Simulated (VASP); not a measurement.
# YIn (P4/mmm) in VASP: single point with PBEsol

Aim: the single point of YIn with PBEsol.

Everything below comes from runs of VASP 6.6.1. Logs are shortened: lines on timing, memory, paths and dates and some standing lists are left out, and cuts for length are marked.

### Step 1. The cell of the first run

Symmetry: P4/mmm, No. 123, tetragonal system. Conventional cell: a = 3.542 Å, b = 3.542 Å, c = 4.195 Å, α = 90.00°, β = 90.00°, γ = 90.00°. Y (site symmetry 4/mmm) has 8 In at 3.27 Å and 6 Y at 3.54 to 4.19 Å within 4.3 Å. Within 4.3 Å of In (site symmetry 4/mmm) lie 8 Y at 3.27 Å and 6 In at 3.54 to 4.19 Å.

### Step 2. Single point, PBEsol

Contents of INCAR:

```
PREC = Accurate ; ENCUT = 520
EDIFF = 1E-6 ; ISMEAR = 0
SIGMA = 0.15 ; LREAL = F
LASPH = T ; NELM = 80
ALGO = Fast ; ISIF = 2
LWAVE = F ; LCHARG = F
GGA = PS ; NBANDS = 19
```

Contents of KPOINTS:

```
Automatic mesh
0
Gamma
  16 16 12
```

Contents of POSCAR:

```
YIn
1.0
    3.5424350136      0.0000000000      0.0000000000
    0.0000000000      3.5424350136      0.0000000000
    0.0000000000      0.0000000000      4.1949607700
Y In
1 1
Direct
    0.0000000000      0.0000000000      0.0000000000
    0.5000000000      0.5000000000      0.5000000000
```

Potentials or basis: VASP PAW PBE potentials, release 64 (Y_sv, In_d).

Started as:

```
cat potpaw_PBE.64/Y_sv/POTCAR potpaw_PBE.64/In_d/POTCAR > POTCAR
mpirun -np 1 vasp_std > vasp.out
```

OUTCAR:

```text
PREC = Accurate
   ENCUT = 520
   EDIFF = 1E-6
   ISMEAR = 0
   LREAL = F
   LASPH = T
   NELM = 80
   ISIF = 2
   GGA = PS

 ion  position               nearest neighbor table
   1  0.000  0.000  0.000-   2 3.27   2 3.27   2 3.27   2 3.27   2 3.27   2 3.27   2 3.27   2 3.27

   2  0.500  0.500  0.500-   1 3.27   1 3.27   1 3.27   1 3.27   1 3.27   1 3.27   1 3.27   1 3.27

  LATTYP: Found a simple tetragonal cell.
 ALAT       =     3.5424350136
 C/A-ratio  =     1.1842026047

  Lattice vectors:

 A1 = (   3.5424350136,   0.0000000000,   0.0000000000)
 A2 = (   0.0000000000,   3.5424350136,   0.0000000000)
 A3 = (   0.0000000000,   0.0000000000,   4.1949607700)

Analysis of symmetry for initial positions (statically):
=====================================================================
 Subroutine PRICEL returns:
 Original cell was already a primitive cell.

 Routine SETGRP: Setting up the symmetry group for a
 simple tetragonal supercell.

 Subroutine GETGRP returns: Found 16 space group operations
 (whereof 16 operations were pure point group operations)
 out of a pool of 16 trial point group operations.

The static configuration has the point symmetry D_4h.

Analysis of symmetry for dynamics (positions and initial velocities):
=====================================================================
 Subroutine PRICEL returns:
 Original cell was already a primitive cell.

 Routine SETGRP: Setting up the symmetry group for a
 simple tetragonal supercell.

 Subroutine GETGRP returns: Found 16 space group operations
 (whereof 16 operations were pure point group operations)
 out of a pool of 16 trial point group operations.

The dynamic configuration has the point symmetry D_4h.

 Subroutine INISYM returns: Found 16 space group operations
 (whereof 16 operations are pure point group operations),
 and found     1 'primitive' translations

----------------------------------------------------------------------------------------

                                     Primitive cell

  volume of cell :      52.6419

  direct lattice vectors                    reciprocal lattice vectors
     3.542435014  0.000000000  0.000000000     0.282291699  0.000000000  0.000000000
     0.000000000  3.542435014  0.000000000     0.000000000  0.282291699  0.000000000
     0.000000000  0.000000000  4.194960770     0.000000000  0.000000000  0.238381252

  length of vectors
     3.542435014  3.542435014  4.194960770     0.282291699  0.282291699  0.238381252

  position of ions in fractional coordinates (direct lattice)
     0.000000000  0.000000000  0.000000000
     0.500000000  0.500000000  0.500000000

  ion indices of the primitive-cell ions
   primitive index   ion index
                 1           1
                 2           2

----------------------------------------------------------------------------------------

 KPOINTS: Automatic mesh

Automatic generation of k-mesh.
 Grid dimensions read from file:
 generate k-points for:   16   16   12

 Generating k-lattice:

  Cartesian coordinates                     Fractional coordinates (reciprocal lattice)
     0.017643231  0.000000000  0.000000000     0.062500000  0.000000000  0.000000000
     0.000000000  0.017643231  0.000000000     0.000000000  0.062500000  0.000000000
     0.000000000  0.000000000  0.019865104     0.000000000  0.000000000  0.083333333

  Length of vectors
     0.017643231  0.017643231  0.019865104

  Shift w.r.t. Gamma in fractional coordinates (k-lattice)
     0.000000000  0.000000000  0.000000000

 Subroutine IBZKPT returns following result:
 ===========================================

 Found    315 irreducible k-points:

 Following reciprocal coordinates:
            Coordinates               Weight
  0.000000  0.000000  0.000000      1.000000
  0.062500  0.000000  0.000000      4.000000
  0.125000  0.000000  0.000000      4.000000
  0.187500  0.000000  0.000000      4.000000
  0.250000  0.000000  0.000000      4.000000
  0.312500  0.000000  0.000000      4.000000
[... 16 lines left out ...]
  0.437500  0.125000  0.000000      8.000000
  0.500000  0.125000  0.000000      4.000000
 [... further k-points ...]
   k-points           NKPTS =    315   k-points in BZ     NKDIM =    315   number of bands    NBANDS=     19
   number of dos      NEDOS =    301   number of ions     NIONS =      2
   total plane-waves  NPLWV =  25088
   dimension x,y,z NGX =    28 NGY =   28 NGZ =   32
   dimension x,y,z NGXF=    56 NGYF=   56 NGZF=   64
   ions per type =               1   1
   NGX,Y,Z   is equivalent  to a cutoff of  13.14, 13.14, 12.68 a.u.
   NGXF,Y,Z  is equivalent  to a cutoff of  26.28, 26.28, 25.36 a.u.
 SYSTEM =  unknown system
   PREC   = accura    normal or accurate (medium, high low for compatibility)
   ISTART =      0    job   : 0-new  1-cont  2-samecut
   ICHARG =      2    charge: 1-file 2-atom 10-const
   ISPIN  =      1    spin polarized calculation?
   LNONCOLLINEAR =      F non collinear calculations
   LSORBIT =      F    spin-orbit coupling
   LASPH  =      T    aspherical Exc in radial PAW
   ENCUT  =  520.0 eV  38.22 Ry    6.18 a.u.   6.59  6.59  7.80*2*pi/ulx,y,z
   NELM   =     80;   NELMIN=  2; NELMDL= -5     # of ELM steps
   EDIFF  = 0.1E-05   stopping-criterion for ELM
   LREAL  =      F    real-space projection
   EDIFFG = 0.1E-04   stopping-criterion for IOM
   NSW    =      0    number of steps for IOM
   IBRION =     -1    ionic relax: 0-MD 1-quasi-New 2-CG
   NFREE  =      0    steps in history (QN), initial steepest desc. (CG)
   ISIF   =      2    stress and relaxation
   ISYM   =      2    0-nonsym 1-usesym 2-fastsym
   POTIM  = 0.5000    time-step for ionic-motion
   TEBEG  =    0.0;   TEEND  =   0.0 temperature during run
   PSTRESS=    0.0 pullay stress
   NELECT =      24.0000    total number of electrons
   NUPDOWN=      -1.0000    fix difference up-down
   EMIN   =  10.00;   EMAX   =-10.00  energy-range for DOS
   EFERMI =   0.00;   METHOD = LEGACY
   ISMEAR =     0;   SIGMA  =   0.15  broadening in eV -4-tet -1-fermi 0-gaus
   EFERMI_NEDOS =   21; number of points for ismear=-14 and -15
   IALGO  =     68    algorithm
   IMIX   =      4    mixing-type and parameters
     AMIX     =   0.40;   BMIX     =  1.00
     AMIX_MAG =   1.60;   BMIX_MAG =  1.00
  volume/ion in A,a.u.               =      26.32       177.62
  Fermi-wavevector in a.u.,A,eV,Ry     =   1.259993  2.381041 21.600358  1.587582
  Thomas-Fermi vector in A             =   2.393525
   LORBIT       =      0    0 simple, 1 ext, 2 COOP (PROOUT), +10 PAW based schemes
   GGA     = PS    functional components
   LHFCALC =     F    Hartree Fock is set to
   AEXX    =    0.0000 exact exchange contribution
   IVDW    =     0    specifies the selected vdW correction
   LEPSILON=     F    determine dielectric tensor
   LRPA    =     F    only Hartree local field effects (RPA)
 non-spin polarized calculation
 RMM-DIIS sequential band-by-band and
 Gauss-broadening in eV      SIGMA  =   0.15
  energy-cutoff  :      520.00
  volume of cell :       52.64
 maximum number of plane-waves:      1438
 NGX is ok and might be reduce to    28
   NGX = 13   NGY = 13   NGZ = 15

 number of electron      24.0000004 magnetization

 Free energy of the ion-electron system (eV)
  ---------------------------------------------------
  ext. energy  EPLUGINS =         0.00000000
  ---------------------------------------------------
  free energy    TOTEN  =       -10.91767948 eV

  energy without entropy =      -10.90563534  energy(sigma->0) =      -10.91165741

 E-fermi :   5.8253     XC(G=0): -10.4222

 val. band max:        5.8104406227   @ k =   0.0625   0.0625   0.4167
 cond. band min:       5.8263835194   @ k =   0.3750   0.1875   0.0000
 fundamental gap:      0.0159428967
 Fermi energy:         5.8252669821

 k-point     1 :       0.0000    0.0000    0.0000
  band No.  band energies     occupation
      1     -36.9536      2.00000
      2     -16.9941      2.00000
      3     -16.8059      2.00000
      4     -16.8059      2.00000
      5      -8.4829      2.00000
      6      -8.3937      2.00000
[... 11 lines left out ...]
     18      10.0772      0.00000
     19      12.3763      0.00000

 k-point     2 :       0.0625    0.0000    0.0000
  band No.  band energies     occupation
      1     -36.9526      2.00000
      2     -16.9928      2.00000
      3     -16.8203      2.00000
      4     -16.8048      2.00000
      5      -8.4773      2.00000
      6      -8.3907      2.00000
[... 11 lines left out ...]
     18      10.5918      0.00000
     19      12.6570      0.00000

 k-point     3 :       0.1250    0.0000    0.0000
  band No.  band energies     occupation
      1     -36.9497      2.00000
      2     -16.9891      2.00000
      3     -16.8611      2.00000
      4     -16.8015      2.00000
      5      -8.4627      2.00000
      6      -8.3806      2.00000
[... 11 lines left out ...]
     18      11.1487      0.00000
     19      13.0769      0.00000

 k-point     4 :       0.1875    0.0000    0.0000
  band No.  band energies     occupation
      1     -36.9455      2.00000
      2     -16.9836      2.00000
      3     -16.9215      2.00000
      4     -16.7967      2.00000
      5      -8.4453      2.00000
      6      -8.3610      2.00000
[... 11 lines left out ...]
     18      11.7306      0.00000
     19      13.3219      0.00000

 k-point     5 :       0.2500    0.0000    0.0000
  band No.  band energies     occupation
      1     -36.9404      2.00000
      2     -16.9917      2.00000
      3     -16.9771      2.00000
      4     -16.7910      2.00000
      5      -8.4310      2.00000
      6      -8.3456      2.00000
[... 11 lines left out ...]
     18      12.3498      0.00000
     19      13.3026      0.00000

 k-point     6 :       0.3125    0.0000    0.0000
  band No.  band energies     occupation
      1     -36.9354      2.00000
      2     -17.0608      2.00000
      3     -16.9706      2.00000
      4     -16.7852      2.00000
      5      -8.4211      2.00000
      6      -8.3551      2.00000
[... 11 lines left out ...]
     18      12.9200      0.00000
     19      13.0156      0.00000

 k-point     7 :       0.3750    0.0000    0.0000
  band No.  band energies     occupation
      1     -36.9311      2.00000
      2     -17.1186      2.00000
      3     -16.9651      2.00000
      4     -16.7804      2.00000
      5      -8.4146      2.00000
      6      -8.3630      2.00000
[... 11 lines left out ...]
     18      12.4419      0.00000
     19      13.7645      0.00000

 k-point     8 :       0.4375    0.0000    0.0000
  band No.  band energies     occupation
      1     -36.9282      2.00000
      2     -17.1568      2.00000
      3     -16.9613      2.00000
      4     -16.7771      2.00000
      5      -8.4108      2.00000
      6      -8.3683      2.00000
[... 256 lines left out ...]
 k-point    20 :       0.2500    0.1250    0.0000
  band No.  band energies     occupation
      1     -36.9367      2.00000
      2     -16.9854      2.00000
      3     -16.9714      2.00000
      4     -16.8438      2.00000
      5      -8.4007      2.00000
      6      -8.3494      2.00000
[... 11 lines left out ...]
     18      11.3962      0.00000
     19      13.8069      0.00000

 k-point    21 :       0.3125    0.1250    0.0000
  band No.  band energies     occupation
      1     -36.9316      2.00000
      2     -17.0537      2.00000
      3     -16.9646      2.00000
      4     -16.8373      2.00000
      5      -8.3915      2.00000
      6      -8.3591      2.00000
[... 11 lines left out ...]
     18      11.9097      0.00000
     19      13.4403      0.00000

 k-point    22 :       0.3750    0.1250    0.0000
  band No.  band energies     occupation
      1     -36.9274      2.00000
      2     -17.1108      2.00000
      3     -16.9589      2.00000
      4     -16.8318      2.00000
      5      -8.3860      2.00000
      6      -8.3673      2.00000
[... 11 lines left out ...]
     18      12.4628      0.00000
     19      13.0465      0.00000

 k-point    23 :       0.4375    0.1250    0.0000
  band No.  band energies     occupation
      1     -36.9245      2.00000
      2     -17.1486      2.00000
      3     -16.9550      2.00000
      4     -16.8281      2.00000
      5      -8.3829      2.00000
      6      -8.3728      2.00000
[... 11 lines left out ...]
     18      12.8676      0.00000
     19      13.0664      0.00000

 k-point    24 :       0.5000    0.1250    0.0000
  band No.  band energies     occupation
      1     -36.9235      2.00000
      2     -17.1618      2.00000
      3     -16.9536      2.00000
      4     -16.8268      2.00000
      5      -8.3819      2.00000
      6      -8.3747      2.00000
[... 11 lines left out ...]
     18      13.0528      0.00000
     19      13.7357      0.00000

 [... further k-points ...]
[... 5 lines left out ...]
  --------------------------------------------------------------------------------------
  -------------------------------------------------------------------------------------
  Total       -0.7287511     -0.7287511     -0.6379227      0.0000000      0.0000000      0.0000000
  in kB      -22.1798238    -22.1798238    -19.4154271      0.0000000      0.0000000      0.0000000
  external PRESSURE =     -21.2583582 kB  Pullay stress =       0.0000000 kB

 VOLUME and BASIS-vectors are now :
 -----------------------------------------------------------------------------
  energy-cutoff  :      520.00
  volume of cell :       52.64
      direct lattice vectors                 reciprocal lattice vectors
     3.542435014  0.000000000  0.000000000     0.282291699  0.000000000  0.000000000
     0.000000000  3.542435014  0.000000000     0.000000000  0.282291699  0.000000000
     0.000000000  0.000000000  4.194960770     0.000000000  0.000000000  0.238381252

 POSITION                                       TOTAL-FORCE (eV/Angst)
 -----------------------------------------------------------------------------------
      0.00000      0.00000      0.00000         0.000000      0.000000      0.000000
      1.77122      1.77122      2.09748         0.000000      0.000000      0.000000
 -----------------------------------------------------------------------------------
    total drift:                                0.000000      0.000000      0.000000

  FREE ENERGIE OF THE ION-ELECTRON SYSTEM (eV)
  ---------------------------------------------------
  free  energy   TOTEN  =       -10.9176794783 eV

  energy  without entropy=      -10.9056353394  energy(sigma->0) =      -10.91165741
```

Run time: 3.7 min. Hardware: 1 thread of AMD EPYC 9R45 (Zen 5), shared host; peak memory 0.43 GiB.

What came out:

```
Free energy            : -10.9177 eV
Pressure               : -2.1 GPa
Band gap on the k mesh : zero (bands 12 and 13 overlap by 2.55 eV)
```

Caveat: the PAW data sets were made with another functional, which shifts forces and pressure a little; spin-orbit coupling is left out, which moves the levels of the heavy elements.
